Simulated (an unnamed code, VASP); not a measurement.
# Cross-check of Al2O3 between VASP and the unnamed code

Aim: how closely do two programs agree when they are given the same cell, functional and k mesh?

Program: the unnamed code. Level of theory: plane waves, with VASP 6.6.1 beside it; single point at HSE06 and single point at PBE-EpsX with an exact-exchange share of 0.415. Results are calculated unless marked as measured.

## Step 1: The starting structure

The structure is hexagonal, space group P-6m2 (No. 187). Conventional cell: a = 2.884 Å, b = 2.884 Å, c = 9.337 Å, α = 90.00°, β = 90.00°, γ = 120.00°. Nearest to Al lie 6 O at 1.79 to 2.16 Å. Nearest to O lie 3 Al at 1.79 Å. Nearest to O lie 6 Al at 2.16 Å. Farther neighbours and most contacts between anions are not listed.

As a file:

```xyz
5
Lattice="2.8843 0.0000 0.0000 -1.4422 2.4979 0.0000 0.0000 0.0000 9.3368" Properties=species:S:1:pos:R:3 pbc="T T T"
Al    0.0000    0.0000    7.9618
Al    0.0000    0.0000    1.3750
O     0.0000    1.6653    7.3123
O     1.4422    0.8326    0.0000
O     0.0000    1.6653    2.0245
```

## Step 2: VASP: single point, HSE06

A single point gives forces, pressure and levels at one fixed geometry, so differences don't come from the geometry; what else differs is listed under the comparison.

Lines of VASP's logs that name or quote its potential files are left out.

The run reads the wave functions of an earlier VASP run, which isn't shown here.

The input, INCAR:

```
SYSTEM = Al2O3
PREC = Accurate
ENCUT = 420
EDIFF = 1E-08
NELM = 100
ISMEAR = 0
SIGMA = 0.01
LREAL = .FALSE.
ALGO = Normal
LHFCALC = .TRUE.
AEXX = 0.25
GGA = PE
HFSCREEN = 0.2
LASPH = .TRUE.
NBANDS = 18
PRECFOCK = Fast
LORBIT = 11
LWAVE = .TRUE.
LCHARG = .FALSE.
KPAR = 4
```

The input, POSCAR:

```
Al2O3
1.0
    2.8843249483      0.0000000000      0.0000000000
   -1.4421624742      2.4978986780      0.0000000000
    0.0000000000      0.0000000000      9.3367544600
Al O
2 3
Direct
    0.0000000000      0.0000000000      0.8527330855
    0.0000000000      0.0000000000      0.1472669145
    0.3333333333      0.6666666667      0.7831730848
    0.6666666667      0.3333333333      0.0000000000
    0.3333333333      0.6666666667      0.2168269152
```

The input, KPOINTS:

```
Automatic mesh
0
Gamma
6 6 2
0 0 0
```

PAW data sets: Al and O (PBE family, release 64).

On the command line:

```sh
> mpirun -np 4 vasp_std
```

Numbers of over 12 decimals in the logs are rounded to 6 here.

The program printed:

```text
[banner, memory and clock lines left out]
running    4 mpi-ranks, on    1 nodes
 distrk:  each k-point on    1 cores,    4 groups
 distr:  one band on    1 cores,    1 groups

 POSCAR found type information on POSCAR AlO
 POSCAR found :  2 types and       5 ions
 LDA part: xc-table for (Slater+PW92), standard interpolation
 found WAVECAR, reading the header
 POSCAR, INCAR and KPOINTS ok, starting setup
 FFT: planning ... GRIDC
 FFT: planning ... GRID_SOFT
 FFT: planning ... GRID
 reading WAVECAR
 the WAVECAR file was read successfully
 initial charge from wavefunction
 entering main loop
       N       E                     dE             d eps       ncg     rms          rms(c)
DAV:   1    -0.441067038178E+02   -0.44107E+02   -0.20584E+00   650   0.113E+01    0.102E+01
DAV:   2    -0.440981778713E+02    0.85259E-02   -0.11509E-01   600   0.276E+00    0.802E+00
DAV:   3    -0.440902391543E+02    0.79387E-02   -0.34528E-02   672   0.129E+00    0.553E+00
DAV:   4    -0.440900245338E+02    0.21462E-03   -0.19988E-03   634   0.303E-01    0.341E+00
DAV:   5    -0.440894351020E+02    0.58943E-03   -0.33023E-04   626   0.167E-01    0.203E+00
DAV:   6    -0.440892708577E+02    0.16424E-03   -0.14043E-04   626   0.108E-01    0.118E+00
DAV:   7    -0.440892134616E+02    0.57396E-04   -0.15988E-05   654   0.384E-02    0.685E-01
DAV:   8    -0.440891913979E+02    0.22064E-04   -0.75037E-06   646   0.211E-02    0.395E-01
DAV:   9    -0.440891833335E+02    0.80644E-05   -0.28100E-06   654   0.131E-02    0.227E-01
DAV:  10    -0.440891800054E+02    0.33280E-05   -0.10762E-06   632   0.893E-03    0.130E-01
DAV:  11    -0.440891784225E+02    0.15830E-05   -0.56126E-07   656   0.651E-03    0.744E-02
DAV:  12    -0.440891776297E+02    0.79282E-06   -0.29156E-07   624   0.449E-03    0.422E-02
DAV:  13    -0.440891771595E+02    0.47020E-06   -0.15682E-07   640   0.313E-03    0.238E-02
DAV:  14    -0.440891768625E+02    0.29696E-06   -0.89750E-08   616   0.231E-03    0.134E-02
DAV:  15    -0.440891766792E+02    0.18330E-06   -0.53245E-08   632   0.176E-03    0.754E-03
DAV:  16    -0.440891765602E+02    0.11897E-06   -0.32228E-08   560   0.137E-03    0.431E-03
DAV:  17    -0.440891764811E+02    0.79150E-07   -0.20632E-08   528   0.109E-03    0.244E-03
DAV:  18    -0.440891764287E+02    0.52410E-07   -0.12912E-08   488   0.860E-04    0.137E-03
DAV:  19    -0.440891763936E+02    0.35052E-07   -0.79729E-09   512   0.671E-04    0.762E-04
DAV:  20    -0.440891763698E+02    0.23781E-07   -0.49236E-09   480   0.525E-04    0.434E-04
DAV:  21    -0.440891763538E+02    0.16045E-07   -0.31217E-09   508   0.418E-04    0.262E-04
DAV:  22    -0.440891763429E+02    0.10943E-07   -0.19717E-09   476   0.332E-04    0.176E-04
DAV:  23    -0.440891763354E+02    0.74665E-08   -0.12520E-09   482   0.265E-04
   1 F= -.44089176E+02 E0= -.44089176E+02  d E =-.449662E-20
 writing wavefunctions
```

Hardware: 4 MPI ranks of Intel Xeon 6975P-C (Granite Rapids), shared host.

OUTCAR, selected parts (step 2):

```text
ion  position               nearest neighbor table
   1  0.000  0.000  0.853-   3 1.79   3 1.79   3 1.79   4 2.16   4 2.16   4 2.16   2 2.75
   2  0.000  0.000  0.147-   5 1.79   5 1.79   5 1.79   4 2.16   4 2.16   4 2.16   1 2.75
   3  0.333  0.667  0.783-   1 1.79   1 1.79   1 1.79
   4  0.667  0.333  0.000-   1 2.16   2 2.16   1 2.16   2 2.16   1 2.16   2 2.16
   5  0.333  0.667  0.217-   2 1.79   2 1.79   2 1.79

  LATTYP: Found a hexagonal cell.
 ALAT       =     2.8843249483
 C/A-ratio  =     3.2370674689

 Subroutine GETGRP returns: Found 12 space group operations
 (whereof 12 operations were pure point group operations)

The static configuration has the point symmetry D_3h.

 Found     14 irreducible k-points:

   k-points           NKPTS =     14   k-points in BZ     NKDIM =     72   number of bands    NBANDS=     18

   dimension x,y,z NGX =    20 NGY =   20 NGZ =   64
   dimension x,y,z NGXF=    40 NGYF=   40 NGZF=  128

   ENCUT  =  420.0 eV  30.87 Ry    5.56 a.u.   4.82  4.82 15.60*2*pi/ulx,y,z

   NELECT =      24.0000    total number of electrons

 k-points in reciprocal lattice and weights: Automatic mesh
   0.00000000  0.00000000  0.00000000       0.014
   0.16666667  0.00000000  0.00000000       0.083
   0.33333333 -0.00000000  0.00000000       0.083
   0.50000000  0.00000000  0.00000000       0.042
   0.16666667  0.16666667  0.00000000       0.083
   0.33333333  0.16666667  0.00000000       0.167
   0.33333333  0.33333333  0.00000000       0.028
   0.00000000  0.00000000  0.50000000       0.014
   0.16666667  0.00000000  0.50000000       0.083
[...]
0.33333333  0.16666667  0.50000000       0.167
   0.33333333  0.33333333  0.50000000       0.028

  exchange ACFDT corr.  =         0.00000000  see jH, gK, PRB 81, 115126

 average (electrostatic) potential at core
       1 -73.0177       2 -73.0177       3 -65.8860       4 -66.6431       5 -65.8860

 E-fermi :  -0.2872

 k-point     1 :       0.0000    0.0000    0.0000
  band No.  band energies     occupation
    ...
      8      -1.7897      2.00000
      9      -1.7897      2.00000
     10      -0.9562      2.00000
     11      -0.9562      2.00000
     12      -0.5951      2.00000
     13       6.2227      0.00000
     14       8.6299      0.00000
     15       9.3876      0.00000
     16      10.4550      0.00000
     17      14.4230      0.00000
    ...

 k-point     2 :       0.1667    0.0000    0.0000
  band No.  band energies     occupation
    ...
      8      -2.4001      2.00000
      9      -1.9982      2.00000
     10      -1.4534      2.00000
     11      -1.0478      2.00000
     12      -0.3498      2.00000
     13       7.6175      0.00000
     14       9.2538      0.00000
     15      10.2396      0.00000
     16      11.4366      0.00000
     17      14.3484      0.00000
    ...

 k-point     3 :       0.3333   -0.0000    0.0000
  band No.  band energies     occupation
    ...
      8      -2.9658      2.00000
      9      -2.3838      2.00000
     10      -1.2938      2.00000
     11      -1.2236      2.00000
     12      -0.7058      2.00000
     13       9.2073      0.00000
     14      10.4495      0.00000
     15      10.9484      0.00000
     16      11.9246      0.00000
     17      13.3227      0.00000
    ...

  energy-cutoff  :      420.00
  volume of cell :       67.27
      direct lattice vectors                 reciprocal lattice vectors
     2.884324948  0.000000000  0.000000000     0.346701574  0.200168247  0.000000000
    -1.442162474  2.497898678  0.000000000     0.000000000  0.400336494  0.000000000
     0.000000000  0.000000000  9.336754460     0.000000000  0.000000000  0.107103598

 POSITION                                       TOTAL-FORCE (eV/Angst)
 -----------------------------------------------------------------------------------
      0.00000      0.00000      7.96176        -0.000000      0.000000     -0.126325
      0.00000      0.00000      1.37500        -0.000000      0.000000      0.126325
     -0.00000      1.66527      7.31229         0.000000     -0.000000     -0.063735
      1.44216      0.83263      0.00000         0.000000     -0.000000      0.000000
     -0.00000      1.66527      2.02446         0.000000     -0.000000      0.063735
 -----------------------------------------------------------------------------------
    total drift:                                0.000001     -0.000002     -0.000001

  FREE ENERGIE OF THE ION-ELECTRON SYSTEM (eV)
  ---------------------------------------------------
  free  energy   TOTEN  =       -44.0891763354 eV

  energy  without entropy=      -44.0891763354  energy(sigma->0) =      -44.08917634

 total charge
# of ion       s       p       d       tot
------------------------------------------
    1        0.367   0.415   0.000   0.782
    2        0.367   0.415   0.000   0.782
    3        1.575   3.682   0.000   5.257
    4        1.574   3.548   0.000   5.122
    5        1.575   3.682   0.000   5.257
--------------------------------------------------
tot          5.458  11.742   0.000  17.200

[... 3 further parts left out ...]
```

[end of part 1 of 2]

[Lines on the potential files, build, host, timing and source positions are cut from VASP's logs without a mark.]

[Logs are printed without paths, hosts, clocks, repeated set-up lines and the standing remarks that a program may print on its own settings, such as how far it seeks lower states.]

[Hosts, paths, dates, database ids (printed as entryN), source tags and the programs' standing remarks are cut or masked in the printed files.]
